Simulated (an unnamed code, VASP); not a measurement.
# HCl: VASP beside the unnamed code

Wanted: the spread between two codes on one cell, functional and k mesh. The cell is taken from a series of runs on this material, whose earlier steps may have relaxed, scaled, displaced or heated it; both programs get it as it stands.

Program: the unnamed code. Level of theory: plane waves, with VASP 6.6.1 beside it; PBEsol. Results are calculated unless marked as measured.

## (1) The structure

Symmetry: I4mm, No. 107, tetragonal system. Conventional cell: a = 3.915 Å, b = 3.915 Å, c = 5.300 Å, α = 90.00°, β = 90.00°, γ = 90.00°. Nearest to H lie 1 Cl at 1.30 Å. Cl has 1 H at 1.30 Å nearest. Farther neighbours and most contacts between anions are not listed.

Coordinates:

```cif
data_structure
_symmetry_space_group_name_H-M 'P 1'
_symmetry_Int_Tables_number 1
_cell_length_a 3.8323
_cell_length_b 3.8323
_cell_length_c 3.8323
_cell_angle_alpha 118.565
_cell_angle_beta 118.565
_cell_angle_gamma 92.504
_cell_volume 40.62
loop_
_atom_site_label
_atom_site_type_symbol
_atom_site_fract_x
_atom_site_fract_y
_atom_site_fract_z
_atom_site_occupancy
H1 H 0.71141 0.71141 0.00000 1
Cl2 Cl 0.95659 0.95659 0.00000 1
```

## (2) the unnamed code: zone-centre phonons, PBEsol

The unnamed code runs on its default PAW (the set named soft_2) files.

Second derivatives magnify differences that forces hide, and they need a tight electronic threshold.

Contents of input.yaml:

```yaml
crystal:
  lattice:
    - [-1.9575705851, 1.9575529552, 2.6499762445]
    - [1.9575705851, -1.9575529552, 2.6499762445]
    - [1.9575705851, 1.9575529552, -2.6499762445]
  atoms:
    - { symbol: H, position: [0.7114147213, 0.7114147213, 0.0] }
    - { symbol: Cl, position: [0.9565852787, 0.9565852787, 0.0] }
kpoints:
  mp_grid: { grid: [8, 8, 8] }
hamiltonian:
  xc: pbesol
scf:
  occupations: { method: fixed }
output:
  eigenvalues: true
phonons:
  method: dfpt
  dielectric: true
  rigid_motions: translations
  raman: true
```

Launch:

```sh
dft run input.yaml --threads 4 --pin off --max-ram 7168MiB --backend cpu --events-out ev --progress --plain --runs-dir out
```

Numbers of over 12 decimals in the logs are rounded to 6 here.

The program printed:

```text
Warning: 4 symmetry operations that the atoms keep within the bar at which the run's group was sought (crystal.symmetry.tolerance 1.0e-5, or twice it) were not taken beside the 4 unitary ones that the detection took (of a slab, those that keep its plane). If the more symmetric cell is meant, write the vectors of crystal.lattice to more decimals, or, with the positions in fractional coordinates, give it by lengths and [...]
Engine: dft, aarch64-unknown-linux-gnu
Pseudopotentials: kind: paw
Pseudopotential: H, paw, valence charge 1, recommended cutoff 420 eV (normal), H.paw
Pseudopotential: Cl, paw, valence charge 7, recommended cutoff 420 eV (normal), Cl.paw
Functional definition: PBEsol
  exchange = pbesol_x
  correlation = pbesol_c
Crystal: 2 atoms, lattice volume = 40.619 Å³
Basis set: ecut = 420 eV, 821 PW (Γ), exchange–correlation on 54×54×54 points (8 copies of the dense FFT grid, shifted against one another)
Bands: 8, of which v1, the nominal top of the filled ones, is band 4 counted from 1 (3 counted from 0)
Symmetry: 4 space group operations
k-points: 260 of 512 (irreducible under 1 space group operation, time reversal used)
Non-local potential: H, projectors of the file, l = 0: 2, l = 1: 1
Non-local potential: Cl, projectors of the file, l = 0: 2, l = 1: 2, l = 2: 2
PAW form: soft (Blöchl's): semilocal exchange-correlation on the pseudo side does not see the compensation charge
PAW frozen core: Cl, regenerated for the run's functional, and the local potential with it (the file was generated under x = pbe(κ = 0.804, μ = 0.219515), c = pbe(β = 0.066725))
PAW one-centre angular grid: H, 110 points (default); XC on 64 Gauss nodes
PAW one-centre angular grid: Cl, 110 points (default); XC on 64 Gauss nodes
Initial density: superposition of atomic densities (neutral atoms: chi_scale 0, normalization atom), corrected by the library's trained network
Initial wavefunctions: pseudopotential atomic-orbital guess
Functional: x = pbesol(κ = 0.804, μ = 0.123457), c = pbesol(β = 0.046)
SCF iter   1: F=—  HF=-1077.365123 eV  |F-HF|=—  |Δ(HF+E_count)|=         —  Δρ=3.63e-3  dr2=3.52e-3  ethr=1.77e-3  ⟨swp⟩=4.9  Hψ=14764  notcnv=0  defer=508
preconditioner: auto → none  [insulator: Δε(μ)=5.053 eV  Ē_g=14.750 eV  n_scr=8 (ndim 8)  ℏωp=16.5 eV  f_vac=0.035  ε∞_Penn≈2.2]
SCF iter   2: F=—  HF=-1077.364647 eV  |F-HF|=—  |Δ(HF+E_count)|=   4.76e-4  Δρ=1.47e-3  dr2=4.16e-4  ethr=4.40e-5  ⟨swp⟩=3.0  Hψ=5496  notcnv=0  defer=520
SCF iter   3: F=—  HF=-1077.364765 eV  |F-HF|=—  |Δ(HF+E_count)|=   1.18e-4  Δρ=3.25e-4  dr2=2.46e-5  ethr=5.19e-6  ⟨swp⟩=3.0  Hψ=3640  notcnv=0  defer=520
SCF iter   4: F=—  HF=-1077.364772 eV  |F-HF|=—  |Δ(HF+E_count)|=   7.41e-6  Δρ=7.26e-5  dr2=8.52e-7  ethr=3.07e-7  ⟨swp⟩=2.0  Hψ=2860  notcnv=0  defer=185
SCF iter   5: F=—  HF=-1077.364771 eV  |F-HF|=—  |Δ(HF+E_count)|=   1.64e-6  Δρ=2.00e-5  dr2=6.38e-8  ethr=1.06e-8  ⟨swp⟩=2.6  Hψ=3127  notcnv=0
SCF iter   6: F=—  HF=-1077.364771 eV  |F-HF|=—  |Δ(HF+E_count)|=   8.22e-8  Δρ=2.55e-6  dr2=2.63e-9  ethr=7.97e-10  ⟨swp⟩=2.4  Hψ=3099  notcnv=0
SCF iter   7: F=-1077.364771 eV  HF=-1077.364771 eV  |F-HF|=1.17e-10  |Δ(HF+E_count)|=   1.13e-9  Δρ=4.91e-7  dr2=3.89e-11  ethr=1.25e-12  ⟨swp⟩=7.0  Hψ=14878  notcnv=0
SCF 1 converged in 7 iterations: F = -1077.364771 eV  dr2 = 3.89e-11
  greatest PAW one-centre occupation: 0.906 electrons in one spin orbital (limit 2), on the Cl atom at site 1 (counted from 0), in its partial waves of l = 0
NSCF: frozen V_eff on 3 k-points
DFPT response loops at Γ: preconditioner auto → none (the input reference at scf.mixing.eps_inf says where Resta's filter doesn't serve); β = 0.50; Broyden in place of MSR1
── the response to a field inside a basis, on 8×8×8 k-points: an SCF that follows is theirs, and a resumed run solves both again ──
Bands: 5, of which v1, the nominal top of the filled ones, is band 4 counted from 1 (3 counted from 0)
k-points: 94 of 512 (time reversal used)
Initial density: handed on by an earlier stage of this run
Initial wavefunctions: pseudopotential atomic-orbital guess (no wavefunctions were taken with the density)
Eigensolver: Dense (94 Hₖ)
SCF iter   1: F=—  HF=-1077.365045 eV  |F-HF|=—  |Δ(HF+E_count)|=         —  Δρ=1.70e-4  dr2=1.48e-6  ethr=1.00e-1
preconditioner: auto → none  [insulator: Δε(μ)=5.264 eV  Ē_g=11.587 eV  n_scr=8 (ndim 8)  ℏωp=16.5 eV  f_vac=0.032  ε∞_Penn≈3.0]
SCF iter   2: F=—  HF=-1077.365048 eV  |F-HF|=—  |Δ(HF+E_count)|=   2.99e-6  Δρ=8.57e-5  dr2=3.59e-7  ethr=1.85e-8
SCF iter   3: F=—  HF=-1077.365049 eV  |F-HF|=—  |Δ(HF+E_count)|=   1.10e-6  Δρ=7.41e-6  dr2=1.93e-8  ethr=4.49e-9
SCF iter   4: F=—  HF=-1077.365049 eV  |F-HF|=—  |Δ(HF+E_count)|=   3.74e-9  Δρ=7.97e-7  dr2=1.24e-10  ethr=2.41e-10
SCF iter   5: F=-1077.365049 eV  HF=-1077.365049 eV  |F-HF|=2.50e-12  |Δ(HF+E_count)|=  8.00e-11  Δρ=1.06e-7  dr2=1.55e-12  ethr=1.55e-12
SCF 1 converged in 5 iterations: F = -1077.365049 eV  dr2 = 1.55e-12
DFPT response loops at Γ: mixed as the last ones told, above
DFPT response loops at Γ: mixed as the last ones told, above
DFPT response loops at Γ: mixed as the last ones told, above
SCF converged after 7 iterations
Free energy (F): -1077.364771 eV
Harris-Foulkes:  -1077.364771 eV  (|F-HF|=1.17e-10)
Internal energy: -1077.364771 eV  (E = F + TS)
E sigma→0 (E₀):  -1077.364771 eV
Fermi energy:    -1.627223 eV
--- Per-component energies (eV) ---
  E_band       = -52.362303
  E_kinetic    = 172.459550
  E_local      = -320.340870  (includes V_loc(G=0)·N_el)
  E_nonlocal   = 30.633146
  E_hartree    = 96.905373
  E_xc         = -113.455318
  E_vxc        = -131.016008  (∫ρ·V_xc dr)
  E_paw        = -642.291959  (= ΣΔE_a)
  E_vpaw       = 2.092118  (= ΣTr[D̂ρ^β])
  E_aug_tail   = -0.000983  (compensation charges beyond the density's cutoff)
  E_ewald      = -301.352143
  E_core_change = 0.078432  (= ΣΔE_core)
  E_smearing   = -0.000000  (= −TS)
  E_closure    = 0.000000  (closes the sum)
  Σ components = -1077.364771   (vs F -1077.364771, Δ=0.00e0)
--- Band table (eV; the first three rows and the last of 260) ---
  k-point 0: bands = ["-15.7505", "-5.2689", "-1.6272", "-1.6272", "3.4340", "8.6017", "10.0217", "10.0218"]
  k-point 1: bands = ["-15.6949", "-5.3545", "-1.9835", "-1.7006", "3.9035", "8.6401", "9.3903", "10.4195"]
  k-point 2: bands = ["-15.5576", "-5.5535", "-2.6486", "-1.8722", "4.5235", "8.3672", "9.0206", "11.3989"]
  k-point 259: bands = ["-15.2480", "-6.6246", "-2.3581", "-2.3580", "3.9321", "7.9616", "10.8425", "14.0875"]
--- Phonons (Γ-DFPT): 6 representative perturbations + reference, on 260 of 512 k-points (Σ response iterations 22) ---
  k mesh reduced under 1 symmetry operation, with k and −k counted as one. Each operation leaves every solved perturbation unchanged. A smaller set is not considered because the run solves the response to a homogeneous field
  ASR residual: 1.259e-4 → 0.000e0 eV/Å²; symmetrization residual: 7.522e-7 eV/Å²
  ASR residual per site (eV/Å²): 1.02e-4 1.26e-4
  Γ frequencies (cm⁻¹): 0.00 0.00 0.00 187.37 187.37 2786.35
  ε∞ (high-frequency dielectric tensor):
        2.197284     0.000000     0.000000
        0.000000     2.197285     0.000000
        0.000000     0.000000     2.262574
  ε⁰ (static dielectric tensor: ions relaxed, cell fixed):
        5.436591     0.000000     0.000000
        0.000000     5.436740     0.000000
        0.000000     0.000000     2.292757
  ε⁰ − ε∞ (ionic part):
        3.239307     0.000000     0.000000
        0.000000     3.239455     0.000000
        0.000000     0.000000     0.030183
  softest optical mode at Γ: 187.37 cm⁻¹; the repairs (sum rule, projections) moved no ω² at Γ by more than (5.36 cm⁻¹)²
  Born effective charges Z* (e; rows j = field, columns β = displacement):
    site 0:
         0.30334    0.00000    0.00000
         0.00000    0.30334    0.00000
         0.00000    0.00000    0.43543
    site 1:
        -0.30334    0.00000    0.00000
         0.00000   -0.30334    0.00000
         0.00000    0.00000   -0.43543
  Z* charge neutrality: 2.414e-5 e pre-enforcement
  k-mesh period / interband length: 31.3 Å / 1.15 Å = 27.21 at k = (0.0000, 0.0000, 0.0000), direct gap 5.061 eV — 14 or more, which is no proof of convergence
  Raman tensors (in the event stream and the table raman_tensors.tsv): an entry may err by 1.9e-3 Å², one of the second-order susceptibility by 8.6e-4 pm/V (basis, points and sum rule); their sum over the sites missed zero by 6.605e-5 Å² ahead of its enforcement
  optical modes at Γ without the LO–TO term, one row a degenerate level:
      ω (cm⁻¹)  modes    IR ((D/Å)²/amu)  static Raman (Å⁴/amu)  depolarisation
        187.37      1             2.1659                17.6213           0.750
        187.37      1             2.1659                17.6216           0.750
       2786.35      1             4.4628               564.3846           0.043
  optical modes at Γ + LO–TO along q̂ = [1.0000, 0.0000, 0.0000]:
      ω (cm⁻¹)  modes    IR ((D/Å)²/amu)  static Raman (Å⁴/amu)  depolarisation
        187.37      1             2.1659                17.6213           0.750
        294.73      1             2.1659                14.1425           0.750
       2786.35      1             4.4628               564.3846           0.043
  optical modes at Γ + LO–TO along q̂ = [0.0000, 1.0000, 0.0000]:
      ω (cm⁻¹)  modes    IR ((D/Å)²/amu)  static Raman (Å⁴/amu)  depolarisation
        187.37      1             2.1659                17.6216           0.750
        294.73      1             2.1659                14.1423           0.750
       2786.35      1             4.4628               564.3846           0.043
  optical modes at Γ + LO–TO along q̂ = [0.0000, 0.0000, 1.0000]:
      ω (cm⁻¹)  modes    IR ((D/Å)²/amu)  static Raman (Å⁴/amu)  depolarisation
        187.37      1             2.1659                17.6213           0.750
        187.37      1             2.1659                17.6216           0.750
       2804.87      1             4.4628               539.3095           0.049
```

Run time: 36 s. Hardware: 4 threads of Arm Neoverse V2, shared host; peak memory 0.55 GiB.

In the SCF lines HF is the Harris–Foulkes energy and dr2 the Hartree energy of the density residual, in eV; the loop may stop once dr2 is under the threshold and the program's other checks hold. Hψ counts applications of the Hamiltonian.

(Part 1 of 2 ends here.)

[Lines on the potential files, build, host, timing and source positions are cut from VASP's logs without a mark.]

[Logs are printed without paths, hosts, clocks, repeated set-up lines and the standing remarks that a program may print on its own settings, such as how far it seeks lower states.]

[Hosts, paths, dates, database ids (printed as entryN), source tags and the programs' standing remarks are cut or masked in the printed files.]

[VASP runs that did not converge can be left out without a line of their own.]
